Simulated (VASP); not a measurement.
# Ta2O5 (Pmm2) in VASP: a series of runs, part 2 of 2

VASP 6.6.1. The steps go on from the part before.

## Step 3: Single point, PBEsol (atoms displaced along a vibrational mode)

INCAR

```
SYSTEM = Ta2O5
  PREC = Accurate
  ENCUT = 520
  EDIFF = 1E-6
  ISMEAR = 0
  SIGMA = 0.03
  LREAL = .False.
  LASPH = .True.
  NELM = 100
  ALGO = Normal
  ISIF = 2
  LWAVE = .False.
  LCHARG = .True.
  GGA = PS
  LELF = .True.
  LVHAR = .True.
  NBANDS = 35
```

KPOINTS

```
regular mesh
0
Gamma
  10 10 6
  0 0 0
```

POSCAR

```
Ta2O5
1.0
    3.6699850903      0.0000000000      0.0000000000
    0.0000000000      3.8590866944      0.0000000000
    0.0000000000      0.0000000000      6.4334823743
Ta O
2 5
Direct
    0.5000000000     -0.0008576498      0.5000000000
    0.0000000000     -0.0007611801      0.0000000000
    0.5000000000      0.5077738601      0.5000000000
    0.0000000000      0.0063317608      0.6792500376
    0.0000000000      0.5005277078      0.0000000000
    0.5000000000     -0.0026562060      0.0000000000
    0.0000000000      0.0063317608      0.3207499624
```

Potentials or basis: VASP PAW PBE potentials, release 64 (Ta_pv, O).

Command:

```console
$ cat potpaw_PBE.64/Ta_pv/POTCAR potpaw_PBE.64/O/POTCAR > POTCAR
$ mpirun -np 1 vasp_std > vasp.out
```

OUTCAR:

```text
SYSTEM = Ta2O5
   PREC = Accurate
   ENCUT = 520
   EDIFF = 1E-6
   ISMEAR = 0
   LREAL = .False.
   LASPH = .True.
   NELM = 100
   ISIF = 2
   GGA = PS

 ion  position               nearest neighbor table
   1  0.500  0.999  0.500-   3 1.90   3 1.96   4 2.17   7 2.17   4 2.17   7 2.17
   2  0.000  0.999  0.000-   6 1.84   6 1.84   5 1.92   5 1.93   7 2.06   4 2.06
   3  0.500  0.508  0.500-   1 1.90   1 1.96
   4  0.000  0.006  0.679-   2 2.06   1 2.17   1 2.17
   5  0.000  0.501  0.000-   2 1.92   2 1.93
   6  0.500  0.997  0.000-   2 1.84   2 1.84
   7  0.000  0.006  0.321-   2 2.06   1 2.17   1 2.17

  LATTYP: Found a simple orthorhombic cell.
 ALAT       =     3.6699850903
 B/A-ratio  =     1.0515265320
 C/A-ratio  =     1.7529995943

  Lattice vectors:

 A1 = (   3.6699850903,   0.0000000000,   0.0000000000)
 A2 = (   0.0000000000,   3.8590866944,   0.0000000000)
 A3 = (   0.0000000000,   0.0000000000,   6.4334823743)

Analysis of symmetry for initial positions (statically):
=====================================================================
 Subroutine PRICEL returns:
 Original cell was already a primitive cell.

 Routine SETGRP: Setting up the symmetry group for a
 simple orthorhombic supercell.

 Subroutine GETGRP returns: Found  4 space group operations
 (whereof  4 operations were pure point group operations)
 out of a pool of  8 trial point group operations.

The static configuration has the point symmetry C_2v.

Analysis of symmetry for dynamics (positions and initial velocities):
=====================================================================
 Subroutine PRICEL returns:
 Original cell was already a primitive cell.

 Routine SETGRP: Setting up the symmetry group for a
 simple orthorhombic supercell.

 Subroutine GETGRP returns: Found  4 space group operations
 (whereof  4 operations were pure point group operations)
 out of a pool of  8 trial point group operations.

The dynamic configuration has the point symmetry C_2v.

 Subroutine INISYM returns: Found  4 space group operations
 (whereof  4 operations are pure point group operations),
 and found     1 'primitive' translations

----------------------------------------------------------------------------------------

                                     Primitive cell

  volume of cell :      91.1161

  direct lattice vectors                    reciprocal lattice vectors
     3.669985090  0.000000000  0.000000000     0.272480671  0.000000000  0.000000000
     0.000000000  3.859086694  0.000000000     0.000000000  0.259128669  0.000000000
     0.000000000  0.000000000  6.433482374     0.000000000  0.000000000  0.155436814

  length of vectors
     3.669985090  3.859086694  6.433482374     0.272480671  0.259128669  0.155436814

  position of ions in fractional coordinates (direct lattice)
     0.500000000  0.999142350  0.500000000
     0.000000000  0.999238820  0.000000000
     0.500000000  0.507773860  0.500000000
     0.000000000  0.006331761  0.679250038
     0.000000000  0.500527708  0.000000000
     0.500000000  0.997343794  0.000000000
     0.000000000  0.006331761  0.320749962

  ion indices of the primitive-cell ions
   primitive index   ion index
[... 30 lines left out ...]
 ===========================================

 Found    144 irreducible k-points:

 Following reciprocal coordinates:
            Coordinates               Weight
  0.000000  0.000000  0.000000      1.000000
  0.100000  0.000000  0.000000      2.000000
  0.200000  0.000000  0.000000      2.000000
  0.300000  0.000000  0.000000      2.000000
  0.400000  0.000000  0.000000      2.000000
  0.500000  0.000000  0.000000      1.000000
[... 16 lines left out ...]
  0.400000  0.300000  0.000000      4.000000
  0.500000  0.300000  0.000000      2.000000
 [... further k-points ...]
   k-points           NKPTS =    144   k-points in BZ     NKDIM =    144   number of bands    NBANDS=     35
   number of dos      NEDOS =    301   number of ions     NIONS =      7
   total plane-waves  NPLWV =  40320
   dimension x,y,z NGX =    28 NGY =   30 NGZ =   48
   dimension x,y,z NGXF=    56 NGYF=   60 NGZF=   96
   ions per type =               2   5
   NGX,Y,Z   is equivalent  to a cutoff of  12.68, 12.92, 12.40 a.u.
   NGXF,Y,Z  is equivalent  to a cutoff of  25.37, 25.85, 24.81 a.u.
 SYSTEM =  Ta2O5
   PREC   = accura    normal or accurate (medium, high low for compatibility)
   ISTART =      0    job   : 0-new  1-cont  2-samecut
   ICHARG =      2    charge: 1-file 2-atom 10-const
   ISPIN  =      1    spin polarized calculation?
   LNONCOLLINEAR =      F non collinear calculations
   LSORBIT =      F    spin-orbit coupling
   LASPH  =      T    aspherical Exc in radial PAW
   ENCUT  =  520.0 eV  38.22 Ry    6.18 a.u.   6.82  7.18 11.96*2*pi/ulx,y,z
   NELM   =    100;   NELMIN=  2; NELMDL= -5     # of ELM steps
   EDIFF  = 0.1E-05   stopping-criterion for ELM
   LREAL  =      F    real-space projection
   EDIFFG = 0.1E-04   stopping-criterion for IOM
   NSW    =      0    number of steps for IOM
   IBRION =     -1    ionic relax: 0-MD 1-quasi-New 2-CG
   NFREE  =      0    steps in history (QN), initial steepest desc. (CG)
   ISIF   =      2    stress and relaxation
   ISYM   =      2    0-nonsym 1-usesym 2-fastsym
   POTIM  = 0.5000    time-step for ionic-motion
   TEBEG  =    0.0;   TEEND  =   0.0 temperature during run
   PSTRESS=    0.0 pullay stress
   NELECT =      52.0000    total number of electrons
   NUPDOWN=      -1.0000    fix difference up-down
   EMIN   =  10.00;   EMAX   =-10.00  energy-range for DOS
   EFERMI =   0.00;   METHOD = LEGACY
   ISMEAR =     0;   SIGMA  =   0.03  broadening in eV -4-tet -1-fermi 0-gaus
   EFERMI_NEDOS =   21; number of points for ismear=-14 and -15
   IALGO  =     38    algorithm
   IMIX   =      4    mixing-type and parameters
     AMIX     =   0.40;   BMIX     =  1.00
     AMIX_MAG =   1.60;   BMIX_MAG =  1.00
  volume/ion in A,a.u.               =      13.02        87.84
  Fermi-wavevector in a.u.,A,eV,Ry     =   1.357931  2.566117 25.088816  1.843976
  Thomas-Fermi vector in A             =   2.484807
   LORBIT       =      0    0 simple, 1 ext, 2 COOP (PROOUT), +10 PAW based schemes
   GGA     = PS    functional components
   LHFCALC =     F    Hartree Fock is set to
   AEXX    =    0.0000 exact exchange contribution
   IVDW    =     0    specifies the selected vdW correction
   LEPSILON=     F    determine dielectric tensor
   LRPA    =     F    only Hartree local field effects (RPA)
 non-spin polarized calculation
 Gauss-broadening in eV      SIGMA  =   0.03
  energy-cutoff  :      520.00
  volume of cell :       91.12
 maximum number of plane-waves:      2486
 NGX is ok and might be reduce to    28
   NGX = 13   NGY = 15   NGZ = 23

 number of electron      51.9999993 magnetization

 Free energy of the ion-electron system (eV)
  ---------------------------------------------------
  ext. energy  EPLUGINS =         0.00000000
  ---------------------------------------------------
  free energy    TOTEN  =       -68.87352339 eV

  energy without entropy =      -68.87352339  energy(sigma->0) =      -68.87352339

 E-fermi :   2.4424     XC(G=0): -10.6684

 val. band max:        2.3015075334   @ k =   0.5000   0.5000   0.5000
 cond. band min:       2.5912237284   @ k =   0.5000   0.0000   0.0000
 fundamental gap:      0.2897161950
 Fermi energy:         2.4423952888

 k-point     1 :       0.0000    0.0000    0.0000
  band No.  band energies     occupation
      1     -34.3746      2.00000
      2     -34.0911      2.00000
      3     -33.9693      2.00000
      4     -32.1841      2.00000
      5     -32.0437      2.00000
      6     -31.8097      2.00000
[... 901 lines left out ...]
     34      10.0521      0.00000
     35      10.3607      0.00000

 [... further k-points ...]
[... 5 lines left out ...]
  --------------------------------------------------------------------------------------
  -------------------------------------------------------------------------------------
  Total        0.6792981      0.9024961      0.1341015      0.0000000      0.0000000      0.0000000
  in kB       11.9447224     15.8694167      2.3580299      0.0000000      0.0000000      0.0000000
  external PRESSURE =      10.0573897 kB  Pullay stress =       0.0000000 kB

 VOLUME and BASIS-vectors are now :
 -----------------------------------------------------------------------------
  energy-cutoff  :      520.00
  volume of cell :       91.12
      direct lattice vectors                 reciprocal lattice vectors
     3.669985090  0.000000000  0.000000000     0.272480671  0.000000000  0.000000000
     0.000000000  3.859086694  0.000000000     0.000000000  0.259128669  0.000000000
     0.000000000  0.000000000  6.433482374     0.000000000  0.000000000  0.155436814

 POSITION                                       TOTAL-FORCE (eV/Angst)
 -----------------------------------------------------------------------------------
      1.83499      3.85578      3.21674         0.000000      0.109739      0.000000
      0.00000      3.85615      0.00000         0.000000      0.053788      0.000000
      1.83499      1.95954      3.21674         0.000000     -0.098623      0.000000
      0.00000      0.02443      4.36994         0.000000     -0.034535     -0.002537
      0.00000      1.93158      0.00000         0.000000     -0.010294      0.000000
      1.83499      3.84884      0.00000         0.000000      0.014460      0.000000
      0.00000      0.02443      2.06354         0.000000     -0.034535      0.002537
 -----------------------------------------------------------------------------------
    total drift:                                0.000000     -0.000144      0.000000

  FREE ENERGIE OF THE ION-ELECTRON SYSTEM (eV)
  ---------------------------------------------------
  free  energy   TOTEN  =       -68.8735233929 eV

  energy  without entropy=      -68.8735233929  energy(sigma->0) =      -68.87352339
```

It took 5.4 min on 1 thread of Oxide Virtual Turin-like, shared host; peak memory 0.41 GiB.

What came out:

* Free energy: -68.8735 eV
* Pressure: 1.0 GPa
* Largest force: 0.110 eV/Å
* Band gap on the k mesh: 0.29 eV (least direct gap 0.47 eV)

Forces in eV/Å, atoms in the order of the input:
```
Ta   0.000  0.110  0.000
Ta   0.000  0.054  0.000
O    0.000 -0.099  0.000
O    0.000 -0.035 -0.003
O    0.000 -0.010  0.000
O    0.000  0.014  0.000
O    0.000 -0.035  0.003
```

Caveat: the cell differs from its parent crystal (atoms displaced along a vibrational mode); the PAW data sets were made with another functional, which shifts forces and pressure a little; spin-orbit coupling is left out, which moves the levels of the heavy elements.
